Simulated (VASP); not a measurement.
# Co2SbAs (P-6m2) in VASP: single point with PBEsol

Aim: the single point of Co2SbAs with PBEsol.

Program: VASP 6.6.1. These are calculated values, not measurements. Logs are shortened: lines on timing, memory, paths and dates and some standing lists are left out, and cuts for length are marked.

### 1 The cell of the first run

The structure is hexagonal, space group P-6m2 (No. 187). The conventional cell has a = 3.726 Å, b = 3.726 Å, c = 5.129 Å, α = 90.00°, β = 90.00°, γ = 120.00°. Co (site symmetry 3m) has 2 Co at 2.42 to 2.70 Å and 3 As at 2.47 Å and 3 Sb at 2.54 Å within 3.2 Å. Sb (site symmetry -6m2) has 6 Co at 2.54 Å and 6 As at 3.35 Å within 3.4 Å. Within 3.4 Å of As (site symmetry -6m2) lie 6 Co at 2.47 Å and 6 Sb at 3.35 Å.

### 2 Single point, PBEsol

Input file INCAR:

```
SYSTEM = Co2SbAs
ALGO = Normal
EDIFF = 1E-6
ENCUT = 600
GGA = PS
GGA_COMPAT = .FALSE.
ISIF = 2
ISMEAR = 0
LASPH = .TRUE.
LCHARG = .FALSE.
LREAL = .FALSE.
LWAVE = .FALSE.
NBANDS = 22
NELM = 120
PREC = Accurate
SIGMA = 0.05
```

Input file KPOINTS:

```
k-points
0
G
  12 12 8
  0 0 0
```

Input file POSCAR:

```
Co2SbAs
1.0
    3.7262440400      0.0000000000      0.0000000000
   -1.8631220200      3.2270220000      0.0000000000
    0.0000000000      0.0000000000      5.1286470000
Co Sb As
2 1 1
Direct
    0.6666666700      0.3333333300      0.2363360000
    0.6666666700      0.3333333300      0.7636640000
    0.0000000000      0.0000000000      0.5000000000
    0.3333333300      0.6666666700      0.0000000000
```

Potentials or basis: VASP PAW PBE potentials, release 64 (Co, Sb, As).

On the command line:

```bash
$ cat potpaw_PBE.64/Co/POTCAR potpaw_PBE.64/Sb/POTCAR potpaw_PBE.64/As/POTCAR > POTCAR
$ mpirun -np 1 vasp_std > vasp.out
```

OUTCAR:

```text
SYSTEM = Co2SbAs
   EDIFF = 1E-6
   ENCUT = 600
   GGA = PS
   ISIF = 2
   ISMEAR = 0
   LASPH = .TRUE.
   LREAL = .FALSE.
   NELM = 120
   PREC = Accurate

 ion  position               nearest neighbor table
   1  0.667  0.333  0.236-   2 2.42   4 2.47   4 2.47   4 2.47   3 2.54   3 2.54   3 2.54   2 2.70

   2  0.667  0.333  0.764-   1 2.42   4 2.47   4 2.47   4 2.47   3 2.54   3 2.54   3 2.54   1 2.70

   3  0.000  0.000  0.500-   1 2.54   2 2.54   1 2.54   2 2.54   1 2.54   2 2.54   4 3.35   4 3.35
                             4 3.35   4 3.35   4 3.35   4 3.35
   4  0.333  0.667  0.000-   1 2.47   2 2.47   1 2.47   2 2.47   1 2.47   2 2.47   3 3.35   3 3.35
                             3 3.35   3 3.35   3 3.35   3 3.35

  LATTYP: Found a hexagonal cell.
 ALAT       =     3.7262440400
 C/A-ratio  =     1.3763583235

  Lattice vectors:

 A1 = (   3.7262440400,   0.0000000000,   0.0000000000)
 A2 = (  -1.8631220200,   3.2270220000,   0.0000000000)
 A3 = (   0.0000000000,   0.0000000000,   5.1286470000)

Analysis of symmetry for initial positions (statically):
=====================================================================
 Subroutine PRICEL returns:
 Original cell was already a primitive cell.

 Routine SETGRP: Setting up the symmetry group for a
 hexagonal supercell.

 Subroutine GETGRP returns: Found 12 space group operations
 (whereof 12 operations were pure point group operations)
 out of a pool of 24 trial point group operations.

The static configuration has the point symmetry D_3h.

Analysis of symmetry for dynamics (positions and initial velocities):
=====================================================================
 Subroutine PRICEL returns:
 Original cell was already a primitive cell.

 Routine SETGRP: Setting up the symmetry group for a
 hexagonal supercell.

 Subroutine GETGRP returns: Found 12 space group operations
 (whereof 12 operations were pure point group operations)
 out of a pool of 24 trial point group operations.

The dynamic configuration has the point symmetry D_3h.

 Subroutine INISYM returns: Found 12 space group operations
 (whereof 12 operations are pure point group operations),
 and found     1 'primitive' translations

----------------------------------------------------------------------------------------

                                     Primitive cell

  volume of cell :      61.6703

  direct lattice vectors                    reciprocal lattice vectors
     3.726244040  0.000000000  0.000000000     0.268366749  0.154941615  0.000000000
    -1.863122020  3.227022000  0.000000000     0.000000000  0.309883230  0.000000000
     0.000000000  0.000000000  5.128647000     0.000000000  0.000000000  0.194983199

  length of vectors
     3.726244040  3.726244041  5.128647000     0.309883230  0.309883230  0.194983199

  position of ions in fractional coordinates (direct lattice)
     0.666666670  0.333333330  0.236336000
     0.666666670  0.333333330  0.763664000
     0.000000000  0.000000000  0.500000000
     0.333333330  0.666666670  0.000000000

  ion indices of the primitive-cell ions
   primitive index   ion index
                 1           1
                 2           2
                 3           3
                 4           4

----------------------------------------------------------------------------------------

 KPOINTS: k-points

Automatic generation of k-mesh.
 Grid dimensions read from file:
 generate k-points for:   12   12    8

 Generating k-lattice:

  Cartesian coordinates                     Fractional coordinates (reciprocal lattice)
     0.022363896  0.012911801  0.000000000     0.083333333  0.000000000  0.000000000
     0.000000000  0.025823602  0.000000000     0.000000000  0.083333333  0.000000000
     0.000000000  0.000000000  0.024372900     0.000000000  0.000000000  0.125000000

  Length of vectors
     0.025823602  0.025823602  0.024372900

  Shift w.r.t. Gamma in fractional coordinates (k-lattice)
     0.000000000  0.000000000  0.000000000

 Subroutine IBZKPT returns following result:
 ===========================================

 Found     95 irreducible k-points:

 Following reciprocal coordinates:
            Coordinates               Weight
  0.000000  0.000000  0.000000      1.000000
  0.083333 -0.000000  0.000000      6.000000
  0.166667  0.000000  0.000000      6.000000
  0.250000  0.000000  0.000000      6.000000
  0.333333  0.000000  0.000000      6.000000
  0.416667  0.000000  0.000000      6.000000
[... 16 lines left out ...]
  0.250000  0.000000  0.125000     12.000000
  0.333333  0.000000  0.125000     12.000000
 [... further k-points ...]
   k-points           NKPTS =     95   k-points in BZ     NKDIM =     95   number of bands    NBANDS=     22
   number of dos      NEDOS =    301   number of ions     NIONS =      4
   total plane-waves  NPLWV =  37800
   dimension x,y,z NGX =    30 NGY =   30 NGZ =   42
   dimension x,y,z NGXF=    60 NGYF=   60 NGZF=   84
   ions per type =               2   1   1
   NGX,Y,Z   is equivalent  to a cutoff of  13.38, 13.38, 13.61 a.u.
   NGXF,Y,Z  is equivalent  to a cutoff of  26.77, 26.77, 27.23 a.u.
 SYSTEM =  Co2SbAs
   PREC   = accura    normal or accurate (medium, high low for compatibility)
   ISTART =      0    job   : 0-new  1-cont  2-samecut
   ICHARG =      2    charge: 1-file 2-atom 10-const
   ISPIN  =      1    spin polarized calculation?
   LNONCOLLINEAR =      F non collinear calculations
   LSORBIT =      F    spin-orbit coupling
   LASPH  =      T    aspherical Exc in radial PAW
   ENCUT  =  600.0 eV  44.10 Ry    6.64 a.u.   7.44  7.44 10.24*2*pi/ulx,y,z
   NELM   =    120;   NELMIN=  2; NELMDL= -5     # of ELM steps
   EDIFF  = 0.1E-05   stopping-criterion for ELM
   LREAL  =      F    real-space projection
   EDIFFG = 0.1E-04   stopping-criterion for IOM
   NSW    =      0    number of steps for IOM
   IBRION =     -1    ionic relax: 0-MD 1-quasi-New 2-CG
   NFREE  =      0    steps in history (QN), initial steepest desc. (CG)
   ISIF   =      2    stress and relaxation
   ISYM   =      2    0-nonsym 1-usesym 2-fastsym
   POTIM  = 0.5000    time-step for ionic-motion
   TEBEG  =    0.0;   TEEND  =   0.0 temperature during run
   PSTRESS=    0.0 pullay stress
   NELECT =      28.0000    total number of electrons
   NUPDOWN=      -1.0000    fix difference up-down
   EMIN   =  10.00;   EMAX   =-10.00  energy-range for DOS
   EFERMI =   0.00;   METHOD = LEGACY
   ISMEAR =     0;   SIGMA  =   0.05  broadening in eV -4-tet -1-fermi 0-gaus
   EFERMI_NEDOS =   21; number of points for ismear=-14 and -15
   IALGO  =     38    algorithm
   IMIX   =      4    mixing-type and parameters
     AMIX     =   0.40;   BMIX     =  1.00
     AMIX_MAG =   1.60;   BMIX_MAG =  1.00
  volume/ion in A,a.u.               =      15.42       104.04
  Fermi-wavevector in a.u.,A,eV,Ry     =   1.258255  2.377758 21.540837  1.583207
  Thomas-Fermi vector in A             =   2.391874
   LORBIT       =      0    0 simple, 1 ext, 2 COOP (PROOUT), +10 PAW based schemes
   GGA     = PS    functional components
   LHFCALC =     F    Hartree Fock is set to
   AEXX    =    0.0000 exact exchange contribution
   IVDW    =     0    specifies the selected vdW correction
   LEPSILON=     F    determine dielectric tensor
   LRPA    =     F    only Hartree local field effects (RPA)
 non-spin polarized calculation
 Gauss-broadening in eV      SIGMA  =   0.05
  energy-cutoff  :      600.00
  volume of cell :       61.67
 maximum number of plane-waves:      2091
 NGX is ok and might be reduce to    30
   NGX = 15   NGY = 15   NGZ = 21

 number of electron      28.0000004 magnetization

 Free energy of the ion-electron system (eV)
  ---------------------------------------------------
  ext. energy  EPLUGINS =         0.00000000
  ---------------------------------------------------
  free energy    TOTEN  =       -26.04473496 eV

  energy without entropy =      -26.04199150  energy(sigma->0) =      -26.04336323

 E-fermi :   9.2863     XC(G=0): -11.9170

 val. band max:        9.2733928860   @ k =   0.2500   0.1667   0.3750
 cond. band min:       9.2979199471   @ k =   0.3333   0.3333   0.1250
 fundamental gap:      0.0245270611
 Fermi energy:         9.2863426645

 k-point     1 :       0.0000    0.0000    0.0000
  band No.  band energies     occupation
      1      -4.2840      2.00000
      2      -0.1341      2.00000
      3       2.8435      2.00000
      4       5.5049      2.00000
      5       5.5049      2.00000
      6       6.4797      2.00000
[... 14 lines left out ...]
     21      16.3495      0.00000
     22      16.5492      0.00000

 k-point     2 :       0.0833   -0.0000    0.0000
  band No.  band energies     occupation
      1      -4.1938      2.00000
      2      -0.1250      2.00000
      3       2.9491      2.00000
      4       5.4645      2.00000
      5       5.5240      2.00000
      6       6.4433      2.00000
[... 14 lines left out ...]
     21      16.6388      0.00000
     22      17.1463      0.00000

 k-point     3 :       0.1667    0.0000    0.0000
  band No.  band energies     occupation
      1      -3.9279      2.00000
      2      -0.1086      2.00000
      3       3.2613      2.00000
      4       5.3057      2.00000
      5       5.5773      2.00000
      6       6.2517      2.00000
[... 14 lines left out ...]
     21      16.9929      0.00000
     22      17.4304      0.00000
[... 476 lines left out ...]
 k-point    23 :       0.2500    0.0000    0.1250
  band No.  band energies     occupation
      1      -3.4298      2.00000
      2      -0.3399      2.00000
      3       3.7972      2.00000
      4       5.0862      2.00000
      5       5.6915      2.00000
      6       5.9071      2.00000
[... 14 lines left out ...]
     21      16.9725      0.00000
     22      17.2462      0.00000

 k-point    24 :       0.3333    0.0000    0.1250
  band No.  band energies     occupation
      1      -2.8933      2.00000
      2      -0.3300      2.00000
      3       3.6979      2.00000
      4       4.7116      2.00000
      5       5.7492      2.00000
      6       5.8605      2.00000
[... 14 lines left out ...]
     21      16.6325      0.00000
     22      17.1393      0.00000

 [... further k-points ...]

------------------------ aborting loop because EDIFF is reached ----------------------------------------

  FORCE on cell =-STRESS in cart. coord.  units (eV):
  Direction    XX          YY          ZZ          XY          YZ          ZX
  --------------------------------------------------------------------------------------
  -------------------------------------------------------------------------------------
  Total       -2.5409991     -2.5409991     -2.5963294      0.0000000      0.0000000     -0.0000000
  in kB      -66.0144578    -66.0144578    -67.4519236      0.0000000      0.0000000     -0.0000000
  external PRESSURE =     -66.4936131 kB  Pullay stress =       0.0000000 kB

 VOLUME and BASIS-vectors are now :
 -----------------------------------------------------------------------------
  energy-cutoff  :      600.00
  volume of cell :       61.67
      direct lattice vectors                 reciprocal lattice vectors
     3.726244040  0.000000000  0.000000000     0.268366749  0.154941615  0.000000000
    -1.863122020  3.227022000  0.000000000     0.000000000  0.309883230  0.000000000
     0.000000000  0.000000000  5.128647000     0.000000000  0.000000000  0.194983199

 POSITION                                       TOTAL-FORCE (eV/Angst)
 -----------------------------------------------------------------------------------
      1.86312      1.07567      1.21208        -0.000000     -0.000000     -0.028076
      1.86312      1.07567      3.91656        -0.000000     -0.000000      0.028076
      0.00000      0.00000      2.56432         0.000000      0.000000      0.000000
     -0.00000      2.15135      0.00000         0.000000      0.000000      0.000000
 -----------------------------------------------------------------------------------
    total drift:                               -0.000002      0.000001      0.000000

  FREE ENERGIE OF THE ION-ELECTRON SYSTEM (eV)
  ---------------------------------------------------
  free  energy   TOTEN  =       -26.0447349624 eV

  energy  without entropy=      -26.0419915031  energy(sigma->0) =      -26.04336323
```

Run time: 2.1 min. Hardware: 1 thread of Intel Xeon (Emerald Rapids), shared host; peak memory 0.31 GiB.

What came out:

| Property | Result |
| --- | --- |
| Free energy | -26.0447 eV |
| Pressure | -6.6 GPa |
| Largest force | 0.028 eV/Å |
| Band gap on the k mesh | zero (bands 14 and 15 overlap by 2.25 eV) |

Forces on the atoms (eV/Å):
```
Co   0.000  0.000 -0.028
Co   0.000  0.000  0.028
Sb   0.000  0.000  0.000
As   0.000  0.000  0.000
```

Stress tensor (GPa, compression positive):
```
-6.60  0.00  0.00
 0.00 -6.60  0.00
 0.00  0.00 -6.75
```

Caveat: the cell stands under tension; the PAW data sets were made with another functional, which shifts forces and pressure a little; spin-orbit coupling is left out, which moves the levels of the heavy elements; the run has no spin polarisation.

The gap in the log of VASP goes by the Fermi energy; the results here count the filled bands.